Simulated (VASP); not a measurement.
# AgSbSeS (P4/mmm) in VASP: further runs, part 2 of 2

VASP 6.6.1. Earlier steps stand in the parts before.

### Step 4. Single point, r2SCAN

This run uses another cell than the first one, of 23.50 Å³/atom.

Input file POSCAR:

```
AgSbSeS
1.0
    4.0053919660      0.0000000000      0.0000000000
    0.0000000000      4.0053919660      0.0000000000
    0.0000000000      0.0000000000      5.8579934491
Ag Sb Se S
1 1 1 1
Direct
    0.0000000000      0.0000000000      0.0000000000
    0.5000000000      0.5000000000      0.5000000000
    0.5000000000      0.5000000000      0.0000000000
    0.0000000000      0.0000000000      0.5000000000
```

Input file INCAR.step1:

```
ALGO     = Normal         # electronic algorithm
EDIFF    = 1E-4           # SCF threshold, eV
ENCUT    = 520            # plane-wave cutoff, eV
GGA      = PE             # functional
ISMEAR   = -1             # smearing method
LASPH    = T              # aspherical terms in the spheres
LCHARG   = F              # write CHGCAR
LREAL    = F              # projectors in reciprocal space
LWAVE    = T              # write WAVECAR
NBANDS   = 22             # bands
NELM     = 60             # most SCF steps
PREC     = Accurate       # precision mode
SIGMA    = 0.1            # smearing width, eV
```

Input file INCAR.step2:

```
ALGO     = Normal         # electronic algorithm
EDIFF    = 1E-6           # SCF threshold, eV
ENCUT    = 520            # plane-wave cutoff, eV
ISIF     = 2              # what is computed and relaxed
ISMEAR   = -1             # smearing method
ISTART   = 1            
LASPH    = T              # aspherical terms in the spheres
LCHARG   = F              # write CHGCAR
LMIXTAU  = T            
LREAL    = F              # projectors in reciprocal space
LWAVE    = F              # write WAVECAR
METAGGA  = R2SCAN         # meta-GGA
NBANDS   = 22             # bands
NELM     = 60             # most SCF steps
PREC     = Accurate       # precision mode
SIGMA    = 0.1            # smearing width, eV
```

Input file KPOINTS:

```
k-points
0
Gamma
  6 6 4
```

Launch:

```console
$ cat potpaw_PBE.64/Ag/POTCAR potpaw_PBE.64/Sb/POTCAR potpaw_PBE.64/Se/POTCAR potpaw_PBE.64/S/POTCAR > POTCAR
$ cp INCAR.step1 INCAR
$ mpirun -np 1 vasp_std > vasp.out
$ cp INCAR.step2 INCAR
$ mpirun -np 1 vasp_std > vasp.out
```

Wall time 2 min (1 thread of Intel Xeon Platinum 8488C (Sapphire Rapids), shared host); peak memory 0.26 GiB.

Results (log left out):

* Free energy: -69.8534 eV
* Pressure: -3.9 GPa
* Band gap on the k mesh: zero (bands 14 and 15 overlap by 0.30 eV)

Stress tensor (GPa, compression positive):
```
-4.45  0.00  0.00
 0.00 -4.45  0.00
 0.00  0.00 -2.72
```

Levels at points of the mesh, in eV from the Fermi level:
```tsv
k point	band 12	band 13	band 14	band 15	band 16	band 17
(0.00, 0.00, 0.00)	-1.86	-1.37	-1.37	1.61	3.88	4.18
(0.50, 0.00, 0.00)	-2.43	-1.02	-0.34	-0.11	1.29	4.34
(0.50, 0.50, 0.00)	-2.94	-2.94	-2.78	1.50	4.57	4.57
(0.00, 0.00, 0.50)	-1.59	-1.59	-1.50	0.64	3.63	3.90
(0.50, 0.00, 0.50)	-0.48	-0.32	-0.16	-0.05	0.43	0.67
(0.50, 0.50, 0.50)	-3.00	-2.02	-0.90	0.44	3.49	4.79
```

Caveat: the cell stands under tension; semilocal functionals underestimate gaps, and a narrow one can read as zero; the PAW data sets were made with another functional, which shifts forces and pressure a little; spin-orbit coupling is left out, which moves the levels of the heavy elements.

### Step 5. Single point, r2SCAN

This run uses another cell than the first one, of 24.40 Å³/atom.

Input file POSCAR:

```
AgSbSeS
1.0
    4.0560985130      0.0000000000      0.0000000000
    0.0000000000      4.0560985130      0.0000000000
    0.0000000000      0.0000000000      5.9321531376
Ag Sb Se S
1 1 1 1
Direct
    0.0000000000      0.0000000000      0.0000000000
    0.5000000000      0.5000000000      0.5000000000
    0.5000000000      0.5000000000      0.0000000000
    0.0000000000      0.0000000000      0.5000000000
```

Input file INCAR.step1:

```
ALGO     = Normal         # electronic algorithm
EDIFF    = 1E-4           # SCF threshold, eV
ENCUT    = 520            # plane-wave cutoff, eV
GGA      = PE             # functional
ISMEAR   = -1             # smearing method
LASPH    = True           # aspherical terms in the spheres
LCHARG   = False          # write CHGCAR
LREAL    = False          # projectors in reciprocal space
LWAVE    = True           # write WAVECAR
NBANDS   = 22             # bands
NELM     = 100            # most SCF steps
PREC     = Accurate       # precision mode
SIGMA    = 0.1            # smearing width, eV
```

Input file INCAR.step2:

```
ALGO     = Normal         # electronic algorithm
EDIFF    = 1E-6           # SCF threshold, eV
ENCUT    = 520            # plane-wave cutoff, eV
ISIF     = 2              # what is computed and relaxed
ISMEAR   = -1             # smearing method
ISTART   = 1            
LASPH    = True           # aspherical terms in the spheres
LCHARG   = False          # write CHGCAR
LMIXTAU  = True         
LREAL    = False          # projectors in reciprocal space
LWAVE    = False          # write WAVECAR
METAGGA  = R2SCAN         # meta-GGA
NBANDS   = 22             # bands
NELM     = 100            # most SCF steps
PREC     = Accurate       # precision mode
SIGMA    = 0.1            # smearing width, eV
```

KPOINTS is that of step 4.

Launch:

```console
$ cat potpaw_PBE.64/Ag/POTCAR potpaw_PBE.64/Sb/POTCAR potpaw_PBE.64/Se/POTCAR potpaw_PBE.64/S/POTCAR > POTCAR
$ cp INCAR.step1 INCAR
$ mpirun -np 1 vasp_std > vasp.out
$ cp INCAR.step2 INCAR
$ mpirun -np 1 vasp_std > vasp.out
```

It took 1.8 min on 1 thread of Intel Xeon Platinum 8488C (Sapphire Rapids), shared host; peak memory 0.26 GiB.

Results (log left out):

```
Free energy            : -69.7443 eV
Pressure               : -5.8 GPa
Band gap on the k mesh : zero (bands 14 and 15 overlap by 0.30 eV)
```

Stress tensor (GPa, compression positive):
```
-6.40  0.00  0.00
 0.00 -6.40  0.00
 0.00  0.00 -4.54
```

Levels at points of the mesh, in eV from the Fermi level:
```tsv
k point	band 11	band 12	band 13	band 14	band 15	band 16	band 17	band 18
(0.00, 0.00, 0.00)	-3.11	-1.76	-1.28	-1.28	1.57	3.99	3.99	4.01
(0.50, 0.00, 0.00)	-2.63	-2.34	-1.06	-0.31	-0.11	1.22	4.20	5.37
(0.50, 0.50, 0.00)	-2.88	-2.76	-2.76	-2.61	1.55	4.67	4.67	4.83
(0.00, 0.00, 0.50)	-2.01	-1.48	-1.48	-1.45	0.64	3.48	3.73	3.73
(0.50, 0.00, 0.50)	-2.06	-0.48	-0.30	-0.17	-0.02	0.30	0.63	4.88
(0.50, 0.50, 0.50)	-3.05	-2.92	-1.92	-0.88	0.39	3.42	4.60	4.60
```

Caveat: the cell stands under tension; semilocal functionals underestimate gaps, and a narrow one can read as zero; the PAW data sets were made with another functional, which shifts forces and pressure a little; spin-orbit coupling is left out, which moves the levels of the heavy elements.

### Step 6. Single point, r2SCAN

This run uses another cell than the first one, of 25.30 Å³/atom.

Input file POSCAR:

```
AgSbSeS
1.0
    4.1055680045      0.0000000000      0.0000000000
    0.0000000000      4.1055680045      0.0000000000
    0.0000000000      0.0000000000      6.0045035990
Ag Sb Se S
1 1 1 1
Direct
    0.0000000000      0.0000000000      0.0000000000
    0.5000000000      0.5000000000      0.5000000000
    0.5000000000      0.5000000000      0.0000000000
    0.0000000000      0.0000000000      0.5000000000
```

Input file INCAR.step1:

```
SYSTEM = AgSbSeS
PREC = Accurate
ENCUT = 520
ISMEAR = -1
SIGMA = 0.1
LREAL = .False.
LASPH = .True.
NELM = 80
NBANDS = 22
GGA = PE
ALGO = Normal
EDIFF = 1E-4
LWAVE = .True.
LCHARG = .False.
```

Input file INCAR.step2:

```
SYSTEM = AgSbSeS
PREC = Accurate
ENCUT = 520
EDIFF = 1E-7
ISMEAR = -1
SIGMA = 0.1
LREAL = .False.
LASPH = .True.
NELM = 80
ALGO = Normal
ISIF = 2
LWAVE = .False.
LCHARG = .True.
METAGGA = R2SCAN
LMIXTAU = .True.
LELF = .True.
LVHAR = .True.
NBANDS = 22
ISTART = 1
```

Input file KPOINTS:

```
regular mesh
0
Gamma
  6 6 4
  0 0 0
```

Potentials or basis: VASP PAW PBE potentials, release 64 (Ag, Sb, Se, S).

Launch:

```console
$ cat potpaw_PBE.64/Ag/POTCAR potpaw_PBE.64/Sb/POTCAR potpaw_PBE.64/Se/POTCAR potpaw_PBE.64/S/POTCAR > POTCAR
$ cp INCAR.step1 INCAR
$ mpirun -np 1 vasp_std > vasp.out
$ cp INCAR.step2 INCAR
$ mpirun -np 1 vasp_std > vasp.out
```

It took 1.9 min on 1 thread of Intel Xeon Platinum 8488C (Sapphire Rapids), shared host; peak memory 0.27 GiB.

The run converged. Its results:

- Free energy: -69.5971 eV
- Pressure: -7.3 GPa
- Band gap on the k mesh: zero (bands 14 and 15 overlap by 0.28 eV)

Stress tensor (GPa, compression positive):
```
-7.92  0.00  0.00
 0.00 -7.92  0.00
 0.00  0.00 -5.98
```

Levels at points of the mesh, in eV from the Fermi level:
| k point | band 12 | band 13 | band 14 | band 15 | band 16 | band 17 |
| --- | --- | --- | --- | --- | --- | --- |
| (0.00, 0.00, 0.00) | -1.66 | -1.19 | -1.19 | 1.54 | 3.81 | 3.81 |
| (0.50, 0.00, 0.00) | -2.27 | -1.09 | -0.29 | -0.12 | 1.17 | 4.06 |
| (0.50, 0.50, 0.00) | -2.60 | -2.60 | -2.46 | 1.60 | 4.61 | 4.75 |
| (0.00, 0.00, 0.50) | -1.40 | -1.37 | -1.37 | 0.64 | 3.34 | 3.58 |
| (0.50, 0.00, 0.50) | -0.47 | -0.28 | -0.18 | 0.01 | 0.18 | 0.59 |
| (0.50, 0.50, 0.50) | -2.85 | -1.84 | -0.86 | 0.35 | 3.36 | 4.42 |

Caveat: the cell stands under tension; semilocal functionals underestimate gaps, and a narrow one can read as zero; the PAW data sets were made with another functional, which shifts forces and pressure a little; spin-orbit coupling is left out, which moves the levels of the heavy elements.

### Step 7. Summary

```csv
cell,gap on the mesh (eV),pressure (GPa)
"a = 3.900, b = 3.900, c = 5.704 Å, 4 atoms",none,1.6
"a = 3.953, b = 3.953, c = 5.782 Å, 4 atoms",none,-1.5
"a = 4.005, b = 4.005, c = 5.858 Å, 4 atoms",none,-3.9
"a = 4.056, b = 4.056, c = 5.932 Å, 4 atoms",none,-5.8
"a = 4.106, b = 4.106, c = 6.005 Å, 4 atoms",none,-7.3
```

Alike in all rows: task single point; level r2SCAN; potentials or basis VASP PAW PBE potentials, release 64 (Ag, Sb, Se, S); no spin polarisation; k mesh 6 × 6 × 4; cutoff (eV) 520; smearing fermi-dirac 0.1 eV.

Caveats: semilocal functionals underestimate gaps, and a narrow one can read as zero; the PAW data sets were made with another functional, which shifts forces and pressure a little; spin-orbit coupling is left out, which moves the levels of the heavy elements; the cell stands under tension (at least some runs).

Absolute energies hang on the potentials; compare differences alone.
